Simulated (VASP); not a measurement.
# Li2O: X-ray absorption with a core hole, part 3 of 3

What does the core hole do to the absorption edge in Li2O? The cell has space group R-3m. The start is a cell from a database of measured crystal structures.

VASP 6.6.1, plane waves and PAW; the level of theory is named at each step.

So far. Step 3 (K edge, Wyckoff site O a, full hole): The smoothed xx curve reaches a tenth of its top at about 519 eV.

**4. K edge, Wyckoff site O a, no hole (continued)**

Level of this step: supercell core-hole method, LDA, no hole; plane waves and PAW (O, O, Li_sv) (VASP).

OUTCAR, selected parts (step 4):

```text
 Found     10 irreducible k-points:

   NELECT =      72.0000    total number of electrons

 the core state eigenenergies are
   1-  1s   -503.3484
   2-  1s   -503.3484
   3-  1s   -503.3484
   4-  1s   -503.3484
   5-  1s   -503.3484
   6-  1s   -503.3484
   7-
   8-
   9-
  10-
  11-
  12-
  13-
  14-
  15-
  16-
  17-
  18-

 E-fermi :   0.4234

 k-point     1 :       0.0000    0.0000    0.0000
  band No.  band energies     occupation
    ...
     32      -0.2569      2.00000
     33      -0.2293      2.00000
     34       0.0015      2.00000
     35       0.0015      2.00000
     36       0.1304      2.00000
     37       3.8217      0.00000
     38       6.4141      0.00000
     39       6.4141      0.00000
     40       6.6186      0.00000
     41       6.6186      0.00000
    ...

 k-point     2 :       0.3333   -0.0000    0.0000
  band No.  band energies     occupation
    ...
     32      -0.6306      2.00000
     33      -0.4533      2.00000
     34      -0.4301      2.00000
     35      -0.2929      2.00000
     36      -0.0924      2.00000
     37       4.6261      0.00000
     38       5.9175      0.00000
     39       6.0282      0.00000
     40       6.1280      0.00000
     41       6.4102      0.00000
    ...

  Total      -18.8335368    -18.8376645    -12.5767864      0.0000000      0.0012024      0.0000000
  in kB     -166.4359509   -166.4724279   -111.1437227      0.0000000      0.0106262      0.0000000
  external PRESSURE =    -148.0173672 kB  Pullay stress =       0.0000000 kB

 POSITION                                       TOTAL-FORCE (eV/Angst)
 -----------------------------------------------------------------------------------
     -1.81200     -3.13848      0.00000         0.000000      0.000000      0.000000
     -3.62400     -0.00000     -0.00000         0.000000     -0.000000      0.000000
     -3.62400     -2.09232      2.65667        -0.000000      0.000000      0.000000
      0.00000      0.00000      0.00000        -0.000000      0.000000      0.000000
      0.00000     -2.09232      2.65667         0.000000     -0.000000      0.000000
     -1.81200      1.04616      2.65667         0.000000     -0.000000      0.000000
     -1.81200     -5.23079      0.66417         0.000000      0.000033      0.152127
     -3.62400     -2.09232      0.66417         0.000001      0.000032      0.152133
     -3.62400     -4.18463      3.32083         0.000001      0.000031      0.152134
      0.00000     -2.09232      0.66417        -0.000001      0.000032      0.152133
      0.00000     -4.18463      3.32083        -0.000001      0.000031      0.152134
     -1.81200     -1.04616      3.32083         0.000000      0.000031      0.152137
     -1.81200     -3.13848      1.99250         0.000000     -0.000031     -0.152137
     -3.62400     -0.00000      1.99250         0.000001     -0.000031     -0.152134
     -3.62400     -4.18463     -0.66417         0.000001     -0.000032     -0.152133
      0.00000      0.00000      1.99250        -0.000001     -0.000031     -0.152134
      0.00000     -2.09232      4.64917        -0.000001     -0.000032     -0.152133
     -1.81200     -1.04616     -0.66417         0.000000     -0.000033     -0.152127
 -----------------------------------------------------------------------------------
    total drift:                                0.000002      0.000001      0.000002

  FREE ENERGIE OF THE ION-ELECTRON SYSTEM (eV)
  ---------------------------------------------------
  free  energy   TOTEN  =       -91.7978152506 eV

  energy  without entropy=      -91.7978152506  energy(sigma->0) =      -91.79781525

[... 9 parts as in an earlier step ...]

[... 4 further parts left out ...]
```

Numbers from this step:

| Quantity | Value |
| --- | --- |
| free energy (TOTEN) | -91.7978 eV |
| Fermi energy | 0.4234 eV |
| pressure | -14.80 GPa |

The imaginary dielectric function times 10^5 has structure finer than the step of the table below, so its rows give means over 2 eV, whole bins alone (the curve runs from 516 to 560 eV). Peaks (eV: height): xx 520.9: 29.4, 526.0: 63.6, 537.2: 24.9, 550.8: 12.6; yy 520.9: 29.0, 526.0: 63.2, 536.8: 22.4; zz 520.9: 18.5, 526.8: 75.6, 531.0: 15.2, 540.4: 22.9.

Smoothed further by a Gaussian, to a width of roughly 1 to 1.2 eV in all; heights scale with one over the cell volume; the energy axis is the program's own, and the fall at its high end is where NBANDS ends. The imaginary dielectric function times 10^5 by photon energy; means over each step:

```
photon energy (eV)     xx     yy     zz
               518  0.544  0.538  0.383
               520   15.7   15.6   10.3
               522   16.0   16.1   10.4
               524   18.8   18.8   7.16
               526   50.3   50.5   45.8
               528   8.80   8.70   21.7
               530   7.77   7.74   8.72
               532   5.83   5.91   10.1
               534   10.3   9.85   12.5
               536   16.6   17.8   10.4
               538   15.0   13.9   11.7
               540   4.49   5.09   21.4
               542   8.94   8.43   8.19
               544   9.99   10.1   5.14
               546   6.40   7.06   5.98
               548   7.76   7.35   10.2
               550   10.1   9.68   10.0
               552   7.28   6.26   6.95
               554  0.282  0.171  0.130
               556      0      0      0
```

The smoothed xx curve reaches a tenth of its top at about 519 eV.

**5. Summary**

This step: supercell core-hole method, LDA; plane waves and PAW (VASP 6.6.1).

Derived from the runs above.

Core-hole runs:

```
site       hole  cost (core minutes)
 O a  full hole                  6.8
 O a    no hole                 8.27
```

**6. What came out**

```yaml
k_edge_of_o_a_full_hole: xx reaches a tenth of its top at 518.96 eV on the program's axis; share within the next 5 eV of the next 20 eV: 35 %
k_edge_of_o_a_no_hole: xx reaches a tenth of its top at 519.36 eV on the program's axis; share within the next 5 eV of the next 20 eV: 25 %
```

What this shows: The O K edge, for light polarised along x, reaches a tenth of its top at 518.96 eV on the program's axis. That mark passes over any weaker pre-edge, and only dipole transitions enter. In the charged run (full hole) weight just under or at the onset may be a state bound to the hole or the highest filled band counted as a final state; this wasn't checked, so onset and share of that run are in doubt. Share of the first 20 eV of absorption, for light polarised along x, that lies within 5 eV of each run's own onset: 25 % with no hole and 35 % with full hole. One site of the element was run (Wyckoff letter a). With 18 atoms and a 3×3×3 mesh the peak shapes still carry the imprint of the mesh, and the holes are close enough to feel one another. The fall at the high end is where NBANDS ends. The other core electrons stay frozen, so neither the program's energy axis nor the change of TOTEN is an excitation energy; spectra are aligned at the onset when set beside measurement. The given cell is kept, although it stands at -14.8 GPa at LDA and ENCUT = 500 eV, which holds the mismatch of the given cell with this functional, any error of the entry itself and any basis-set error. The atoms weren't relaxed and carry forces of up to 0.15 eV/Å at LDA in the cell without a hole, so the numbers belong to the given coordinates, and a relaxation would change them. Not tabulated here, as repeats of values shown or as unfit to read for their mesh, reference level or band range: gaps (K edge, supercell without a hole); pressures of a box with vacuum or a charge (K edge).

Wall times in the study that this comes from, which may hold more runs than are used here (VASP, LDA, Li2O, 18 atoms, k-mesh 3×3×3, cutoff 500 eV), all on 8 MPI ranks of AMD EPYC 7R43 (Zen 3), shared host:

| run | wall time |
| --- | --- |
| SCF | 15 s |
| SCF and core-level spectrum, with a core hole | 51 s |
| SCF and core-level spectrum | 62 s |

[Lines on the potential files, build, host, timing and source positions are cut from VASP's logs without a mark.]

[Logs are printed without paths, hosts, clocks, repeated set-up lines and the standing remarks that a program may print on its own settings, such as how far it seeks lower states.]

[Hosts, paths, dates, database ids (printed as entryN), source tags and the programs' standing remarks are cut or masked in the printed files.]
